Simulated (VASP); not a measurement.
# CdIn (P-6m2) in VASP: further runs, part 2 of 2

VASP 6.6.1. The steps go on from the part before.

## Step 3: Single point, PBEsol

This run uses another cell than the first one, of 24.64 Å³/atom.

Input file INCAR:

```
SYSTEM = CdIn
PREC = Accurate
ENCUT = 520
EDIFF = 1E-6
ISMEAR = 0
SIGMA = 0.1
LREAL = .FALSE.
LASPH = .TRUE.
NELM = 100
ALGO = Normal
ISIF = 2
LWAVE = .FALSE.
LCHARG = .FALSE.
GGA = PS
NBANDS = 20
```

Input file KPOINTS:

```
regular mesh
0
G
  6 6 4
  0 0 0
```

Input file POSCAR:

```
CdIn
1.0
    3.1401147899      0.0000000000      0.0000000000
   -1.5700573950      2.7194191789      0.0000000000
    0.0000000000      0.0000000000      5.7718479700
Cd In
1 1
Direct
    0.0000000000      0.0000000000      0.5000000000
    0.6666666700      0.3333333300      0.0000000000
```

Potentials or basis: VASP PAW PBE potentials, release 64 (Cd, In_d).

The run is started by

```console
$ cat potpaw_PBE.64/Cd/POTCAR potpaw_PBE.64/In_d/POTCAR > POTCAR
$ mpirun -np 1 vasp_std > vasp.out
```

OUTCAR:

```text
SYSTEM = CdIn
   PREC = Accurate
   ENCUT = 520
   EDIFF = 1E-6
   ISMEAR = 0
   LREAL = .FALSE.
   LASPH = .TRUE.
   NELM = 100
   ISIF = 2
   GGA = PS

 ion  position               nearest neighbor table
   1  0.000  0.000  0.500-   2 3.41   2 3.41   2 3.41   2 3.41   2 3.41   2 3.41
   2  0.667  0.333  0.000-   1 3.41   1 3.41   1 3.41   1 3.41   1 3.41   1 3.41

  LATTYP: Found a hexagonal cell.
 ALAT       =     3.1401147899
 C/A-ratio  =     1.8381009473

  Lattice vectors:

 A1 = (   3.1401147899,   0.0000000000,   0.0000000000)
 A2 = (  -1.5700573950,   2.7194191789,   0.0000000000)
 A3 = (   0.0000000000,   0.0000000000,   5.7718479700)

Analysis of symmetry for initial positions (statically):
=====================================================================
 Subroutine PRICEL returns:
 Original cell was already a primitive cell.

 Routine SETGRP: Setting up the symmetry group for a
 hexagonal supercell.

 Subroutine GETGRP returns: Found 12 space group operations
 (whereof 12 operations were pure point group operations)
 out of a pool of 24 trial point group operations.

The static configuration has the point symmetry D_3h.

Analysis of symmetry for dynamics (positions and initial velocities):
=====================================================================
 Subroutine PRICEL returns:
 Original cell was already a primitive cell.

 Routine SETGRP: Setting up the symmetry group for a
 hexagonal supercell.

 Subroutine GETGRP returns: Found 12 space group operations
 (whereof 12 operations were pure point group operations)
 out of a pool of 24 trial point group operations.

The dynamic configuration has the point symmetry D_3h.

 Subroutine INISYM returns: Found 12 space group operations
 (whereof 12 operations are pure point group operations),
 and found     1 'primitive' translations

----------------------------------------------------------------------------------------

                                     Primitive cell

  volume of cell :      49.2875

  direct lattice vectors                    reciprocal lattice vectors
     3.140114790  0.000000000  0.000000000     0.318459696  0.183862791  0.000000000
    -1.570057395  2.719419179  0.000000000     0.000000000  0.367725582  0.000000000
     0.000000000  0.000000000  5.771847970     0.000000000  0.000000000  0.173254737

  length of vectors
     3.140114790  3.140114790  5.771847970     0.367725582  0.367725582  0.173254737

  position of ions in fractional coordinates (direct lattice)
     0.000000000  0.000000000  0.500000000
     0.666666670  0.333333330  0.000000000

  ion indices of the primitive-cell ions
   primitive index   ion index
                 1           1
                 2           2

----------------------------------------------------------------------------------------

 KPOINTS: regular mesh

Automatic generation of k-mesh.
 Grid dimensions read from file:
 generate k-points for:    6    6    4

 Generating k-lattice:

  Cartesian coordinates                     Fractional coordinates (reciprocal lattice)
     0.053076616  0.030643798  0.000000000     0.166666667 -0.000000000  0.000000000
     0.000000000  0.061287597  0.000000000     0.000000000  0.166666667  0.000000000
     0.000000000  0.000000000  0.043313684     0.000000000  0.000000000  0.250000000

  Length of vectors
     0.061287597  0.061287597  0.043313684

  Shift w.r.t. Gamma in fractional coordinates (k-lattice)
     0.000000000  0.000000000  0.000000000

 Subroutine IBZKPT returns following result:
 ===========================================

 Found     21 irreducible k-points:

 Following reciprocal coordinates:
            Coordinates               Weight
  0.000000  0.000000  0.000000      1.000000
  0.166667  0.000000  0.000000      6.000000
  0.333333  0.000000  0.000000      6.000000
  0.500000 -0.000000  0.000000      3.000000
  0.166667  0.166667  0.000000      6.000000
  0.333333  0.166667  0.000000     12.000000
[... 13 lines left out ...]
  0.333333  0.166667  0.500000     12.000000
  0.333333  0.333333  0.500000      2.000000
   k-points           NKPTS =     21   k-points in BZ     NKDIM =     21   number of bands    NBANDS=     20
   number of dos      NEDOS =    301   number of ions     NIONS =      2
   total plane-waves  NPLWV =  27648
   dimension x,y,z NGX =    24 NGY =   24 NGZ =   48
   dimension x,y,z NGXF=    48 NGYF=   48 NGZF=   96
   ions per type =               1   1
   NGX,Y,Z   is equivalent  to a cutoff of  12.71, 12.71, 13.83 a.u.
   NGXF,Y,Z  is equivalent  to a cutoff of  25.41, 25.41, 27.65 a.u.
 SYSTEM =  CdIn
   PREC   = accura    normal or accurate (medium, high low for compatibility)
   ISTART =      0    job   : 0-new  1-cont  2-samecut
   ICHARG =      2    charge: 1-file 2-atom 10-const
   ISPIN  =      1    spin polarized calculation?
   LNONCOLLINEAR =      F non collinear calculations
   LSORBIT =      F    spin-orbit coupling
   LASPH  =      T    aspherical Exc in radial PAW
   ENCUT  =  520.0 eV  38.22 Ry    6.18 a.u.   5.84  5.84 10.73*2*pi/ulx,y,z
   NELM   =    100;   NELMIN=  2; NELMDL= -5     # of ELM steps
   EDIFF  = 0.1E-05   stopping-criterion for ELM
   LREAL  =      F    real-space projection
   EDIFFG = 0.1E-04   stopping-criterion for IOM
   NSW    =      0    number of steps for IOM
   IBRION =     -1    ionic relax: 0-MD 1-quasi-New 2-CG
   NFREE  =      0    steps in history (QN), initial steepest desc. (CG)
   ISIF   =      2    stress and relaxation
   ISYM   =      2    0-nonsym 1-usesym 2-fastsym
   POTIM  = 0.5000    time-step for ionic-motion
   TEBEG  =    0.0;   TEEND  =   0.0 temperature during run
   PSTRESS=    0.0 pullay stress
   NELECT =      25.0000    total number of electrons
   NUPDOWN=      -1.0000    fix difference up-down
   EMIN   =  10.00;   EMAX   =-10.00  energy-range for DOS
   EFERMI =   0.00;   METHOD = LEGACY
   ISMEAR =     0;   SIGMA  =   0.10  broadening in eV -4-tet -1-fermi 0-gaus
   EFERMI_NEDOS =   21; number of points for ismear=-14 and -15
   IALGO  =     38    algorithm
   IMIX   =      4    mixing-type and parameters
     AMIX     =   0.40;   BMIX     =  1.00
     AMIX_MAG =   1.60;   BMIX_MAG =  1.00
  volume/ion in A,a.u.               =      24.64       166.30
  Fermi-wavevector in a.u.,A,eV,Ry     =   1.305598  2.467222 23.192285  1.704585
  Thomas-Fermi vector in A             =   2.436456
   LORBIT       =      0    0 simple, 1 ext, 2 COOP (PROOUT), +10 PAW based schemes
   GGA     = PS    functional components
   LHFCALC =     F    Hartree Fock is set to
   AEXX    =    0.0000 exact exchange contribution
   IVDW    =     0    specifies the selected vdW correction
   LEPSILON=     F    determine dielectric tensor
   LRPA    =     F    only Hartree local field effects (RPA)
 non-spin polarized calculation
 Gauss-broadening in eV      SIGMA  =   0.10
  energy-cutoff  :      520.00
  volume of cell :       49.29
 maximum number of plane-waves:      1354
 NGX is ok and might be reduce to    24
   NGX = 11   NGY = 11   NGZ = 21

 number of electron      24.9999995 magnetization

 Free energy of the ion-electron system (eV)
  ---------------------------------------------------
  ext. energy  EPLUGINS =         0.00000000
  ---------------------------------------------------
  free energy    TOTEN  =        -3.99774743 eV

  energy without entropy =       -3.98751768  energy(sigma->0) =       -3.99263255

 E-fermi :   4.7619     XC(G=0): -10.6082

 val. band max:        4.5722047309   @ k =   0.3333   0.0000   0.0000
 cond. band min:       4.7686964264   @ k =   0.3333   0.1667   0.5000
 fundamental gap:      0.1964916955
 Fermi energy:         4.7618612515

 k-point     1 :       0.0000    0.0000    0.0000
  band No.  band energies     occupation
      1      -9.6601      2.00000
      2      -9.5223      2.00000
      3      -9.5223      2.00000
      4      -9.2491      2.00000
      5      -9.2491      2.00000
      6      -4.3917      2.00000
[... 12 lines left out ...]
     19      18.5110      0.00000
     20      18.5110      0.00000
[... 438 lines left out ...]
 k-point    21 :       0.3333    0.3333    0.5000
  band No.  band energies     occupation
      1      -9.4616      2.00000
      2      -9.4507      2.00000
      3      -9.3627      2.00000
      4      -9.3583      2.00000
      5      -9.3034      2.00000
      6      -3.9406      2.00000
[... 12 lines left out ...]
     19      15.3040      0.00000
     20      15.6869      0.00000

------------------------ aborting loop because EDIFF is reached ----------------------------------------

  FORCE on cell =-STRESS in cart. coord.  units (eV):
  Direction    XX          YY          ZZ          XY          YZ          ZX
  --------------------------------------------------------------------------------------
  -------------------------------------------------------------------------------------
  Total        0.5688817      0.5688817     -2.3679034     -0.0000000      0.0000000      0.0000000
  in kB       18.4925150     18.4925150    -76.9729260     -0.0000000      0.0000000      0.0000000
  external PRESSURE =     -13.3292987 kB  Pullay stress =       0.0000000 kB

 VOLUME and BASIS-vectors are now :
 -----------------------------------------------------------------------------
  energy-cutoff  :      520.00
  volume of cell :       49.29
      direct lattice vectors                 reciprocal lattice vectors
     3.140114790  0.000000000  0.000000000     0.318459696  0.183862791  0.000000000
    -1.570057395  2.719419179  0.000000000     0.000000000  0.367725582  0.000000000
     0.000000000  0.000000000  5.771847970     0.000000000  0.000000000  0.173254737

 POSITION                                       TOTAL-FORCE (eV/Angst)
 -----------------------------------------------------------------------------------
      0.00000      0.00000      2.88592         0.000000     -0.000000      0.000000
      1.57006      0.90647      0.00000        -0.000000      0.000000      0.000000
 -----------------------------------------------------------------------------------
    total drift:                               -0.000006      0.000003      0.000000

  FREE ENERGIE OF THE ION-ELECTRON SYSTEM (eV)
  ---------------------------------------------------
  free  energy   TOTEN  =        -3.9977474258 eV

  energy  without entropy=       -3.9875176831  energy(sigma->0) =       -3.99263255
```

Wall time 21 s (1 thread of Intel Xeon Platinum 8259CL at 2.50GHz (Skylake/Cascade Lake), shared host); peak memory 0.17 GiB.

What came out:

```
Free energy            : -3.9977 eV
Pressure               : -1.3 GPa
Band gap on the k mesh : zero (an odd number of electrons rules out a gap without spin polarisation)
```

Caveat: the k points lie up to 0.39 Å⁻¹ apart, too coarse for converged energies and pressures of a metal; the PAW data sets were made with another functional, which shifts forces and pressure a little; spin-orbit coupling is left out, which moves the levels of the heavy elements.

The gap in the log of VASP goes by the Fermi energy; the results here count the filled bands.